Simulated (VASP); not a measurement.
# TePd (base) (P6_3/mmc) in VASP: further runs

One crystal, TePd (base), is run at these levels: PBEsol; tasks: single point, relaxation of cell and atoms.

All numbers are computed with VASP 6.6.1; they aren't measurements. Logs are shortened: lines on timing, memory, paths and dates and some standing lists are left out, and cuts for length are marked.

### 1 The structure

Symmetry: P6_3/mmc, No. 194, hexagonal system. Conventional cell: a = 4.157 Å, b = 4.157 Å, c = 5.618 Å, α = 90.00°, β = 90.00°, γ = 120.00°. Te (site symmetry -6m2) is surrounded by 6 Pd at 2.78 Å. Around Pd (site symmetry -3m) lie 6 Te at 2.78 Å and 2 Pd at 2.81 Å.

### 2 Single point, PBEsol

INCAR

```
SYSTEM = TePd
ALGO = Normal
EDIFF = 1E-7
ENCUT = 520
GGA = PS
ISIF = 2
ISMEAR = 0
LASPH = .TRUE.
LCHARG = .FALSE.
LREAL = .FALSE.
LWAVE = .FALSE.
NBANDS = 24
NELM = 100
PREC = Accurate
SIGMA = 0.1
```

KPOINTS

```
k-points
0
G
  12 12 8
  0 0 0
```

POSCAR

```
TePd
1.0
    4.1572262549      0.0000000000      0.0000000000
   -2.0786131274      3.6002635460      0.0000000000
    0.0000000000      0.0000000000      5.6182115414
Te Pd
2 2
Direct
    0.3333333333      0.6666666667      0.2500000000
    0.6666666667      0.3333333333      0.7500000000
    0.0000000000      0.0000000000      0.0000000000
    0.0000000000      0.0000000000      0.5000000000
```

Potentials or basis: VASP PAW PBE potentials, release 64 (Te, Pd).

The run is started by

```
$ cat potpaw_PBE.64/Te/POTCAR potpaw_PBE.64/Pd/POTCAR > POTCAR
$ mpirun -np 1 vasp_std > vasp.out
```

OUTCAR:

```text
SYSTEM = TePd
   EDIFF = 1E-7
   ENCUT = 520
   GGA = PS
   ISIF = 2
   ISMEAR = 0
   LASPH = .TRUE.
   LREAL = .FALSE.
   NELM = 100
   PREC = Accurate

 ion  position               nearest neighbor table
   1  0.333  0.667  0.250-   3 2.78   4 2.78   3 2.78   4 2.78   3 2.78   4 2.78
   2  0.667  0.333  0.750-   3 2.78   4 2.78   3 2.78   4 2.78   3 2.78   4 2.78
   3  0.000  0.000  0.000-   1 2.78   2 2.78   1 2.78   2 2.78   2 2.78   1 2.78   4 2.81   4 2.81

   4  0.000  0.000  0.500-   1 2.78   2 2.78   1 2.78   2 2.78   2 2.78   1 2.78   3 2.81   3 2.81

  LATTYP: Found a hexagonal cell.
 ALAT       =     4.1572262549
 C/A-ratio  =     1.3514327094

  Lattice vectors:

 A1 = (   4.1572262549,   0.0000000000,   0.0000000000)
 A2 = (  -2.0786131274,   3.6002635460,   0.0000000000)
 A3 = (   0.0000000000,   0.0000000000,   5.6182115414)

Analysis of symmetry for initial positions (statically):
=====================================================================
 Subroutine PRICEL returns:
 Original cell was already a primitive cell.

 Routine SETGRP: Setting up the symmetry group for a
 hexagonal supercell.

 Subroutine GETGRP returns: Found 24 space group operations
 (whereof 12 operations were pure point group operations)
 out of a pool of 24 trial point group operations.

The static configuration has the point symmetry D_3d.
 The point group associated with its full space group is D_6h.

Analysis of symmetry for dynamics (positions and initial velocities):
=====================================================================
 Subroutine PRICEL returns:
 Original cell was already a primitive cell.

 Routine SETGRP: Setting up the symmetry group for a
 hexagonal supercell.

 Subroutine GETGRP returns: Found 24 space group operations
 (whereof 12 operations were pure point group operations)
 out of a pool of 24 trial point group operations.

The dynamic configuration has the point symmetry D_3d.
 The point group associated with its full space group is D_6h.

 Subroutine INISYM returns: Found 24 space group operations
 (whereof 12 operations are pure point group operations),
 and found     1 'primitive' translations

----------------------------------------------------------------------------------------

                                     Primitive cell

  volume of cell :      84.0884

  direct lattice vectors                    reciprocal lattice vectors
     4.157226255  0.000000000  0.000000000     0.240545003  0.138878722  0.000000000
    -2.078613127  3.600263546  0.000000000     0.000000000  0.277757444  0.000000000
     0.000000000  0.000000000  5.618211541     0.000000000  0.000000000  0.177992586

  length of vectors
     4.157226255  4.157226255  5.618211541     0.277757444  0.277757444  0.177992586

  position of ions in fractional coordinates (direct lattice)
     0.333333333  0.666666667  0.250000000
     0.666666667  0.333333333  0.750000000
     0.000000000  0.000000000  0.000000000
     0.000000000  0.000000000  0.500000000

  ion indices of the primitive-cell ions
   primitive index   ion index
                 1           1
                 2           2
                 3           3
                 4           4

----------------------------------------------------------------------------------------

 KPOINTS: k-points

Automatic generation of k-mesh.
 Grid dimensions read from file:
 generate k-points for:   12   12    8

 Generating k-lattice:

  Cartesian coordinates                     Fractional coordinates (reciprocal lattice)
     0.020045417  0.011573227  0.000000000     0.083333333  0.000000000  0.000000000
     0.000000000  0.023146454  0.000000000     0.000000000  0.083333333  0.000000000
     0.000000000  0.000000000  0.022249073     0.000000000  0.000000000  0.125000000

  Length of vectors
     0.023146454  0.023146454  0.022249073

  Shift w.r.t. Gamma in fractional coordinates (k-lattice)
     0.000000000  0.000000000  0.000000000

 Subroutine IBZKPT returns following result:
 ===========================================

 Found     95 irreducible k-points:

 Following reciprocal coordinates:
            Coordinates               Weight
  0.000000  0.000000  0.000000      1.000000
  0.083333  0.000000  0.000000      6.000000
  0.166667  0.000000  0.000000      6.000000
  0.250000  0.000000  0.000000      6.000000
  0.333333  0.000000  0.000000      6.000000
  0.416667  0.000000  0.000000      6.000000
[... 16 lines left out ...]
  0.250000  0.000000  0.125000     12.000000
  0.333333  0.000000  0.125000     12.000000
 [... further k-points ...]
   k-points           NKPTS =     95   k-points in BZ     NKDIM =     95   number of bands    NBANDS=     24
   number of dos      NEDOS =    301   number of ions     NIONS =      4
   total plane-waves  NPLWV =  43008
   dimension x,y,z NGX =    32 NGY =   32 NGZ =   42
   dimension x,y,z NGXF=    64 NGYF=   64 NGZF=   84
   ions per type =               2   2
   NGX,Y,Z   is equivalent  to a cutoff of  12.80, 12.80, 12.43 a.u.
   NGXF,Y,Z  is equivalent  to a cutoff of  25.59, 25.59, 24.86 a.u.
 SYSTEM =  TePd
   PREC   = accura    normal or accurate (medium, high low for compatibility)
   ISTART =      0    job   : 0-new  1-cont  2-samecut
   ICHARG =      2    charge: 1-file 2-atom 10-const
   ISPIN  =      1    spin polarized calculation?
   LNONCOLLINEAR =      F non collinear calculations
   LSORBIT =      F    spin-orbit coupling
   LASPH  =      T    aspherical Exc in radial PAW
   ENCUT  =  520.0 eV  38.22 Ry    6.18 a.u.   7.73  7.73 10.45*2*pi/ulx,y,z
   NELM   =    100;   NELMIN=  2; NELMDL= -5     # of ELM steps
   EDIFF  = 0.1E-06   stopping-criterion for ELM
   LREAL  =      F    real-space projection
   EDIFFG = 0.1E-05   stopping-criterion for IOM
   NSW    =      0    number of steps for IOM
   IBRION =     -1    ionic relax: 0-MD 1-quasi-New 2-CG
   NFREE  =      0    steps in history (QN), initial steepest desc. (CG)
   ISIF   =      2    stress and relaxation
   ISYM   =      2    0-nonsym 1-usesym 2-fastsym
   POTIM  = 0.5000    time-step for ionic-motion
   TEBEG  =    0.0;   TEEND  =   0.0 temperature during run
   PSTRESS=    0.0 pullay stress
   NELECT =      32.0000    total number of electrons
   NUPDOWN=      -1.0000    fix difference up-down
   EMIN   =  10.00;   EMAX   =-10.00  energy-range for DOS
   EFERMI =   0.00;   METHOD = LEGACY
   ISMEAR =     0;   SIGMA  =   0.10  broadening in eV -4-tet -1-fermi 0-gaus
   EFERMI_NEDOS =   21; number of points for ismear=-14 and -15
   IALGO  =     38    algorithm
   IMIX   =      4    mixing-type and parameters
     AMIX     =   0.40;   BMIX     =  1.00
     AMIX_MAG =   1.60;   BMIX_MAG =  1.00
  volume/ion in A,a.u.               =      21.02       141.86
  Fermi-wavevector in a.u.,A,eV,Ry     =   1.186350  2.241876 19.149195  1.407426
  Thomas-Fermi vector in A             =   2.322524
   LORBIT       =      0    0 simple, 1 ext, 2 COOP (PROOUT), +10 PAW based schemes
   GGA     = PS    functional components
   LHFCALC =     F    Hartree Fock is set to
   AEXX    =    0.0000 exact exchange contribution
   IVDW    =     0    specifies the selected vdW correction
   LEPSILON=     F    determine dielectric tensor
   LRPA    =     F    only Hartree local field effects (RPA)
 non-spin polarized calculation
 Gauss-broadening in eV      SIGMA  =   0.10
  energy-cutoff  :      520.00
  volume of cell :       84.09
 maximum number of plane-waves:      2295
 NGX is ok and might be reduce to    32
   NGX = 15   NGY = 15   NGZ = 21

 number of electron      31.9999994 magnetization

 Free energy of the ion-electron system (eV)
  ---------------------------------------------------
  ext. energy  EPLUGINS =         0.00000000
  ---------------------------------------------------
  free energy    TOTEN  =       -20.51556416 eV

  energy without entropy =      -20.50252755  energy(sigma->0) =      -20.50904586

 E-fermi :   9.1744     XC(G=0): -11.3165

 val. band max:        9.1647797339   @ k =   0.3333   0.3333   0.1250
 cond. band min:       9.1855282960   @ k =   0.0833   0.0833   0.5000
 fundamental gap:      0.0207485621
 Fermi energy:         9.1744107323

 k-point     1 :       0.0000    0.0000    0.0000
  band No.  band energies     occupation
      1      -4.3859      2.00000
      2      -1.9243      2.00000
      3       2.5952      2.00000
      4       3.6523      2.00000
      5       3.6523      2.00000
      6       4.5967      2.00000
[... 16 lines left out ...]
     23      17.2045      0.00000
     24      17.2045      0.00000

 k-point     2 :       0.0833    0.0000    0.0000
  band No.  band energies     occupation
      1      -4.3221      2.00000
      2      -1.9501      2.00000
      3       2.6826      2.00000
      4       3.6767      2.00000
      5       3.7177      2.00000
      6       4.5756      2.00000
[... 16 lines left out ...]
     23      16.3646      0.00000
     24      16.7011      0.00000

 k-point     3 :       0.1667    0.0000    0.0000
  band No.  band energies     occupation
      1      -4.1357      2.00000
      2      -2.0231      2.00000
      3       2.9392      2.00000
      4       3.7413      2.00000
      5       3.8985      2.00000
      6       4.4574      2.00000
[... 16 lines left out ...]
     23      15.3824      0.00000
     24      15.8942      0.00000
[... 514 lines left out ...]
 k-point    23 :       0.2500    0.0000    0.1250
  band No.  band energies     occupation
      1      -3.7931      2.00000
      2      -2.2192      2.00000
      3       3.2373      2.00000
      4       3.8679      2.00000
      5       3.9823      2.00000
      6       4.4642      2.00000
[... 16 lines left out ...]
     23      15.9075      0.00000
     24      16.5032      0.00000

 k-point    24 :       0.3333    0.0000    0.1250
  band No.  band energies     occupation
      1      -3.4411      2.00000
      2      -2.3275      2.00000
      3       3.1871      2.00000
      4       3.6771      2.00000
      5       3.9196      2.00000
      6       4.7318      2.00000
[... 16 lines left out ...]
     23      16.3031      0.00000
     24      17.5914      0.00000

 [... further k-points ...]

------------------------ aborting loop because EDIFF is reached ----------------------------------------

  FORCE on cell =-STRESS in cart. coord.  units (eV):
  Direction    XX          YY          ZZ          XY          YZ          ZX
  --------------------------------------------------------------------------------------
  -------------------------------------------------------------------------------------
  Total       -0.0208752     -0.0208752     -0.0296952     -0.0000000     -0.0000000      0.0000000
  in kB       -0.3977446     -0.3977446     -0.5657969     -0.0000000     -0.0000000      0.0000000
  external PRESSURE =      -0.4537621 kB  Pullay stress =       0.0000000 kB

 VOLUME and BASIS-vectors are now :
 -----------------------------------------------------------------------------
  energy-cutoff  :      520.00
  volume of cell :       84.09
      direct lattice vectors                 reciprocal lattice vectors
     4.157226255  0.000000000  0.000000000     0.240545003  0.138878722  0.000000000
    -2.078613127  3.600263546  0.000000000     0.000000000  0.277757444  0.000000000
     0.000000000  0.000000000  5.618211541     0.000000000  0.000000000  0.177992586

 POSITION                                       TOTAL-FORCE (eV/Angst)
 -----------------------------------------------------------------------------------
     -0.00000      2.40018      1.40455         0.000000      0.000000      0.000000
      2.07861      1.20009      4.21366        -0.000000     -0.000000      0.000000
      0.00000      0.00000      0.00000         0.000000      0.000000      0.000000
      0.00000      0.00000      2.80911         0.000000      0.000000      0.000000
 -----------------------------------------------------------------------------------
    total drift:                               -0.000000      0.000000      0.000000

  FREE ENERGIE OF THE ION-ELECTRON SYSTEM (eV)
  ---------------------------------------------------
  free  energy   TOTEN  =       -20.5155641637 eV

  energy  without entropy=      -20.5025275517  energy(sigma->0) =      -20.50904586
```

Run time: 96 s. Hardware: 1 thread of Intel Xeon Platinum 8488C (Sapphire Rapids), shared host; peak memory 0.32 GiB.

Results:

```yaml
Free_energy: -20.5156 eV
Pressure: 0.0 GPa
Band_gap_on_the_k_mesh: none (metal or under the smearing width)
```

Caveat: the PAW data sets were made with another functional, which shifts forces and pressure a little.

(Part 1 of 3 ends here.)
